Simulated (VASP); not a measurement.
# GaAs (F-43m) in VASP: a series of runs, part 2 of 2

VASP 6.6.1.

### Step 4. Xc static, LDA (VWN5) (ENCUT = 700; last atom moved by 0.05 Å along a1+a2+a3)

Contents of POSCAR.step1:

```
GaAs
1.0
    0.0000000000      2.8548404342      2.8548404342
    2.8548404342      0.0000000000      2.8548404342
    2.8548404342      2.8548404342      0.0000000000
As Ga
1 1
Direct
    0.7500000000      0.7500000000      0.7500000000
    0.0000000000      0.0000000000      0.0000000000
```

Contents of POSCAR.step2:

```
GaAs
1.0
    0.0000000000      2.8268500000      2.8268500000
    2.8268500000      0.0000000000      2.8268500000
    2.8268500000      2.8268500000      0.0000000000
As Ga
1 1
Direct
    0.7500000000      0.7500000000      0.7500000000
    0.0051059500      0.0051059500      0.0051059500
```

Contents of INCAR:

```
SYSTEM = GaAs
PREC = Accurate
ENCUT = 700
EDIFF = 1E-7
ISMEAR = 0
SIGMA = 0.02
LREAL = .False.
LASPH = .True.
GGA_COMPAT = .False.
ALGO = Normal
NELM = 150
ISIF = 2
LWAVE = .False.
LCHARG = .False.
GGA = VW
NBANDS = 16
KPAR = 2
```

Contents of KPOINTS:

```
Automatic mesh
0
Gamma
  5 5 5
  0 0 0
```

Potentials or basis: VASP PAW LDA potentials, release 64 (As, Ga_d).

Launch:

```sh
$ cat potpaw_LDA.64/As/POTCAR potpaw_LDA.64/Ga_d/POTCAR > POTCAR
$ cp POSCAR.step1 POSCAR
$ mpirun -np 2 vasp_std > vasp.out
$ rm WAVECAR CHG
$ cp POSCAR.step2 POSCAR
$ mpirun -np 2 vasp_std > vasp.out
```

OUTCAR:

```text
SYSTEM = GaAs
   PREC = Accurate
   ENCUT = 700
   EDIFF = 1E-7
   ISMEAR = 0
   LREAL = .False.
   LASPH = .True.
   NELM = 150
   ISIF = 2
   GGA = VW

 Found     19 irreducible k-points:

 Following reciprocal coordinates:
            Coordinates               Weight
  0.000000  0.000000  0.000000      1.000000
  0.200000  0.000000  0.000000      6.000000
  0.200000  0.200000  0.200000      2.000000
  0.400000  0.000000  0.000000      6.000000
  0.400000  0.400000  0.400000      2.000000
  0.200000  0.200000  0.000000      6.000000
   k-points           NKPTS =     19   k-points in BZ     NKDIM =     19   number of bands    NBANDS=     16
   number of dos      NEDOS =    301   number of ions     NIONS =      2
   total plane-waves  NPLWV =  46656
   dimension x,y,z NGX =    36 NGY =   36 NGZ =   36
   dimension x,y,z NGXF=    72 NGYF=   72 NGZF=   72
   ions per type =               1   1
   NGX,Y,Z   is equivalent  to a cutoff of  14.97, 14.97, 14.97 a.u.
   NGXF,Y,Z  is equivalent  to a cutoff of  29.94, 29.94, 29.94 a.u.
 SYSTEM =  GaAs
   PREC   = accura    normal or accurate (medium, high low for compatibility)
   ISTART =      0    job   : 0-new  1-cont  2-samecut
   ICHARG =      2    charge: 1-file 2-atom 10-const
   ISPIN  =      1    spin polarized calculation?
   LNONCOLLINEAR =      F non collinear calculations
   LSORBIT =      F    spin-orbit coupling
   LASPH  =      T    aspherical Exc in radial PAW
   ENCUT  =  700.0 eV  51.45 Ry    7.17 a.u.   8.62  8.62  8.62*2*pi/ulx,y,z
   NELM   =    150;   NELMIN=  2; NELMDL= -5     # of ELM steps
   EDIFF  = 0.1E-06   stopping-criterion for ELM
   LREAL  =      F    real-space projection
   EDIFFG = 0.1E-05   stopping-criterion for IOM
   NSW    =      0    number of steps for IOM
   IBRION =     -1    ionic relax: 0-MD 1-quasi-New 2-CG
   NFREE  =      0    steps in history (QN), initial steepest desc. (CG)
   ISIF   =      2    stress and relaxation
   ISYM   =      2    0-nonsym 1-usesym 2-fastsym
   POTIM  = 0.5000    time-step for ionic-motion
   TEBEG  =    0.0;   TEEND  =   0.0 temperature during run

   SCALEE = 1.0000    scale energy and forces
   PSTRESS=    0.0 pullay stress
   NELECT =      18.0000    total number of electrons
   NUPDOWN=      -1.0000    fix difference up-down
   EMIN   =  10.00;   EMAX   =-10.00  energy-range for DOS
   EFERMI =   0.00;   METHOD = LEGACY
   ISMEAR =     0;   SIGMA  =   0.02  broadening in eV -4-tet -1-fermi 0-gaus
   EFERMI_NEDOS =   21; number of points for ismear=-14 and -15
   IALGO  =     38    algorithm
   IMIX   =      4    mixing-type and parameters
     AMIX     =   0.40;   BMIX     =  1.00
     AMIX_MAG =   1.60;   BMIX_MAG =  1.00
  volume/ion in A,a.u.               =      22.59       152.44
  Fermi-wavevector in a.u.,A,eV,Ry     =   1.204628  2.276417 19.743799  1.451128
  Thomas-Fermi vector in A             =   2.340347
   LORBIT       =      0    0 simple, 1 ext, 2 COOP (PROOUT), +10 PAW based schemes
   GGA     = VW    functional components
   LHFCALC =     F    Hartree Fock is set to
   AEXX    =    0.0000 exact exchange contribution
   IVDW    =     0    specifies the selected vdW correction
   LEPSILON=     F    determine dielectric tensor
   LRPA    =     F    only Hartree local field effects (RPA)

   CSHIFT  =0.1000    complex shift for real part using Kramers Kronig

   OMEGAMAX=  -1.0    maximum frequency
 non-spin polarized calculation
 Gauss-broadening in eV      SIGMA  =   0.02
  energy-cutoff  :      700.00
  volume of cell :       45.18
 maximum number of plane-waves:      1917
   NGX = 17   NGY = 17   NGZ = 17

 number of electron      18.0000001 magnetization

 Free energy of the ion-electron system (eV)
  ---------------------------------------------------
  ext. energy  EPLUGINS =         0.00000000
  ---------------------------------------------------
  free energy    TOTEN  =        -9.45857356 eV

  energy without entropy =       -9.45857341  energy(sigma->0) =       -9.45857349

 E-fermi :   4.0334     XC(G=0):  -9.8992

 val. band max:        3.9800822484   @ k =   0.0000   0.0000   0.0000
 cond. band min:       4.0867711566   @ k =   0.0000   0.0000   0.0000
 fundamental gap:      0.1066889081
 Fermi energy:         4.0334266541

 k-point     1 :       0.0000    0.0000    0.0000
  band No.  band energies     occupation
      1     -11.1691      2.00000
      2     -11.1691      2.00000
      3     -11.1620      2.00000
      4     -11.0890      2.00000
      5     -11.0890      2.00000
      6      -8.9755      2.00000
      7       3.7187      2.00000
      8       3.7187      2.00000
      9       3.9801      1.99984
     10       4.0868      0.00016
     11       7.3607      0.00000
     12       7.5310      0.00000
     13       7.5310      0.00000
     14      11.1241      0.00000
     15      13.9783      0.00000
     16      13.9783      0.00000

 k-point     2 :       0.2000    0.0000    0.0000
  band No.  band energies     occupation
      1     -11.1977      2.00000
      2     -11.1605      2.00000
      3     -11.1537      2.00000
      4     -11.0893      2.00000
      5     -11.0891      2.00000
      6      -8.5205      2.00000
      7       0.3867      2.00000
      8       3.2031      2.00000
      9       3.4365      2.00000
     10       5.2644      0.00000
     11       8.0470      0.00000
     12       8.2937      0.00000
     13       8.8313      0.00000
     14      12.6264      0.00000
     15      12.7069      0.00000
     16      12.7853      0.00000

 k-point     3 :       0.2000    0.2000    0.2000
  band No.  band energies     occupation
      1     -11.1917      2.00000
      2     -11.1619      2.00000
      3     -11.1619      2.00000
      4     -11.0889      2.00000
      5     -11.0889      2.00000
      6      -8.5302      2.00000
      7       0.5724      2.00000
      8       3.2485      2.00000
      9       3.2485      2.00000
     10       5.1283      0.00000
     11       8.1597      0.00000
     12       8.1597      0.00000
     13       8.8638      0.00000
     14      12.6399      0.00000
     15      12.8154      0.00000
     16      12.8154      0.00000

 k-point     4 :       0.4000    0.0000    0.0000
  band No.  band energies     occupation
      1     -11.2373      2.00000
      2     -11.1493      2.00000
      3     -11.1446      2.00000
      4     -11.0867      2.00000
      5     -11.0860      2.00000
      6      -7.4678      2.00000
      7      -2.4594      2.00000
      8       2.6262      2.00000
      9       2.8717      2.00000
     10       4.7588      0.00000
     11       8.2623      0.00000
     12       8.6151      0.00000
     13      11.3706      0.00000
     14      12.8573      0.00000
     15      14.2261      0.00000
     16      14.3686      0.00000

 k-point     5 :       0.4000    0.4000    0.4000
  band No.  band energies     occupation
      1     -11.2333      2.00000
      2     -11.1529      2.00000
      3     -11.1529      2.00000
      4     -11.0859      2.00000
      5     -11.0859      2.00000
      6      -7.5222      2.00000
      7      -2.2282      2.00000
      8       2.7138      2.00000
      9       2.7138      2.00000
     10       4.6022      0.00000
     11       8.3562      0.00000
     12       8.3562      0.00000
     13      11.2932      0.00000
     14      12.9140      0.00000
     15      14.4140      0.00000
     16      14.4140      0.00000

 k-point     6 :       0.2000    0.2000    0.0000
  band No.  band energies     occupation
      1     -11.2111      2.00000
      2     -11.1530      2.00000
      3     -11.1473      2.00000
      4     -11.0965      2.00000
      5     -11.0847      2.00000
      6      -8.3710      2.00000
      7       0.4420      2.00000
      8       2.4486      2.00000
      9       2.5617      2.00000
     10       6.0048      0.00000
     11       6.9658      0.00000
     12       9.4971      0.00000
     13       9.5579      0.00000
     14      10.9802      0.00000
     15      13.9204      0.00000
     16      14.6220      0.00000

 [... further k-points ...]

------------------------ aborting loop because EDIFF is reached ----------------------------------------

  FORCE on cell =-STRESS in cart. coord.  units (eV):
  Direction    XX          YY          ZZ          XY          YZ          ZX
  --------------------------------------------------------------------------------------
  -------------------------------------------------------------------------------------
  Total       -0.4931881     -0.4931881     -0.4931881     -0.1641161     -0.1641161     -0.1641161
  in kB      -17.4897999    -17.4897999    -17.4897999     -5.8200075     -5.8200075     -5.8200075
  external PRESSURE =     -17.4897999 kB  Pullay stress =       0.0000000 kB

 VOLUME and BASIS-vectors are now :
 -----------------------------------------------------------------------------
  energy-cutoff  :      700.00
  volume of cell :       45.18
      direct lattice vectors                 reciprocal lattice vectors
     0.000000000  2.826850000  2.826850000    -0.176875321  0.176875321  0.176875321
     2.826850000  0.000000000  2.826850000     0.176875321 -0.176875321  0.176875321
     2.826850000  2.826850000  0.000000000     0.176875321  0.176875321 -0.176875321

 POSITION                                       TOTAL-FORCE (eV/Angst)
 -----------------------------------------------------------------------------------
      4.24027      4.24027      4.24027         0.242133      0.242133      0.242133
      0.02887      0.02887      0.02887        -0.242133     -0.242133     -0.242133
 -----------------------------------------------------------------------------------
    total drift:                                0.000251      0.000251      0.000251

  FREE ENERGIE OF THE ION-ELECTRON SYSTEM (eV)
  ---------------------------------------------------
  free  energy   TOTEN  =        -9.4585735593 eV

  energy  without entropy=       -9.4585734124  energy(sigma->0) =       -9.45857349
```

Run time: 19 s. Hardware: 2 MPI ranks of Intel Xeon 6975P-C (Granite Rapids), shared host; peak memory 0.16 GiB.

Results:

```
Free energy            : -9.4586 eV
Pressure               : -1.7 GPa
Largest force          : 0.419 eV/Å
Band gap on the k mesh : 0.11 eV, direct
```

Forces in eV/Å, atoms in the order of the input:
```
As   0.242  0.242  0.242
Ga  -0.242 -0.242 -0.242
```

### Step 5. Xc static, LDA (VWN5) (ENCUT = 800; last atom moved by 0.05 Å along a1+a2+a3)

POSCAR.step1 is that of step 4.

POSCAR.step2 is that of step 4.

INCAR, as its differences from that of step 4:

```diff
@@ -2,3 +2,3 @@
 PREC = Accurate
-ENCUT = 700
+ENCUT = 800
 EDIFF = 1E-7
```

KPOINTS is that of step 4.

Potentials or basis: VASP PAW LDA potentials, release 64 (As, Ga_d).

Launch:

```sh
$ cat potpaw_LDA.64/As/POTCAR potpaw_LDA.64/Ga_d/POTCAR > POTCAR
$ cp POSCAR.step1 POSCAR
$ mpirun -np 2 vasp_std > vasp.out
$ rm WAVECAR CHG
$ cp POSCAR.step2 POSCAR
$ mpirun -np 2 vasp_std > vasp.out
```

OUTCAR:

```text
SYSTEM = GaAs
   PREC = Accurate
   ENCUT = 800
   EDIFF = 1E-7
   ISMEAR = 0
   LREAL = .False.
   LASPH = .True.
   NELM = 150
   ISIF = 2
   GGA = VW

 Found     19 irreducible k-points:

 Following reciprocal coordinates:
            Coordinates               Weight
  0.000000  0.000000  0.000000      1.000000
  0.200000  0.000000  0.000000      6.000000
  0.200000  0.200000  0.200000      2.000000
  0.400000  0.000000  0.000000      6.000000
  0.400000  0.400000  0.400000      2.000000
  0.200000  0.200000  0.000000      6.000000
   k-points           NKPTS =     19   k-points in BZ     NKDIM =     19   number of bands    NBANDS=     16
   number of dos      NEDOS =    301   number of ions     NIONS =      2
   total plane-waves  NPLWV =  64000
[... 191 lines left out ...]

 [... further k-points ...]
[... 5 lines left out ...]
  --------------------------------------------------------------------------------------
  -------------------------------------------------------------------------------------
  Total       -0.4904772     -0.4904772     -0.4904772     -0.1641400     -0.1641400     -0.1641400
  in kB      -17.3936663    -17.3936663    -17.3936663     -5.8208550     -5.8208550     -5.8208550
  external PRESSURE =     -17.3936663 kB  Pullay stress =       0.0000000 kB

 VOLUME and BASIS-vectors are now :
 -----------------------------------------------------------------------------
  energy-cutoff  :      800.00
  volume of cell :       45.18
      direct lattice vectors                 reciprocal lattice vectors
     0.000000000  2.826850000  2.826850000    -0.176875321  0.176875321  0.176875321
     2.826850000  0.000000000  2.826850000     0.176875321 -0.176875321  0.176875321
     2.826850000  2.826850000  0.000000000     0.176875321  0.176875321 -0.176875321

 POSITION                                       TOTAL-FORCE (eV/Angst)
 -----------------------------------------------------------------------------------
      4.24027      4.24027      4.24027         0.242274      0.242274      0.242274
      0.02887      0.02887      0.02887        -0.242274     -0.242274     -0.242274
 -----------------------------------------------------------------------------------
    total drift:                               -0.000061     -0.000061     -0.000061

  FREE ENERGIE OF THE ION-ELECTRON SYSTEM (eV)
  ---------------------------------------------------
  free  energy   TOTEN  =        -9.4586336613 eV

  energy  without entropy=       -9.4586335146  energy(sigma->0) =       -9.45863359
```

OUTCAR.step1:

```text
SYSTEM = GaAs
   PREC = Accurate
   ENCUT = 800
   EDIFF = 1E-7
   ISMEAR = 0
   LREAL = .False.
   LASPH = .True.
[... 232 lines left out ...]
      4.28226      4.28226      4.28226        -0.000000     -0.000000     -0.000000
      0.00000      0.00000      0.00000         0.000000      0.000000      0.000000
 -----------------------------------------------------------------------------------
    total drift:                                0.000000      0.000000      0.000000

  FREE ENERGIE OF THE ION-ELECTRON SYSTEM (eV)
  ---------------------------------------------------
  free  energy   TOTEN  =        -9.4461739538 eV

  energy  without entropy=       -9.4461387144  energy(sigma->0) =       -9.44615633
```

It took 23 s on 2 MPI ranks of Intel Xeon 6975P-C (Granite Rapids), shared host; peak memory 0.18 GiB.

Results:

- Free energy: -9.4586 eV
- Pressure: -1.7 GPa
- Largest force: 0.420 eV/Å
- Band gap on the k mesh: 0.11 eV, direct

Forces in eV/Å, atoms in the order of the input:
```
As   0.242  0.242  0.242
Ga  -0.242 -0.242 -0.242
```

Levels at points of the mesh, in eV from the valence-band top:
```
           k point  band 6  band 7  band 8  band 9  band 10  band 11  band 12  band 13
(0.00, 0.00, 0.00)  -12.96   -0.26   -0.26    0.00     0.11     3.38     3.55     3.55
```

### Step 6. Summary

```tsv
cell	cutoff (eV)	ladder value	gap on the mesh (eV)	pressure (GPa)	largest force (eV/Å)
ENCUT = 600; last atom moved by 0.05 Å along a1+a2+a3	600	600	0.11	-1.8	0.42
ENCUT = 700; last atom moved by 0.05 Å along a1+a2+a3	700	700	0.11	-1.7	0.42
ENCUT = 800; last atom moved by 0.05 Å along a1+a2+a3	800	800	0.11	-1.7	0.42
```

Alike in all rows: task xc static; level LDA (VWN5); potentials or basis VASP PAW LDA potentials, release 64 (As, Ga_d); no spin polarisation; k mesh 5 × 5 × 5; smearing gaussian 0.02 eV.

Total energies depend on the potentials used, so only differences within one code and one set of settings carry meaning.
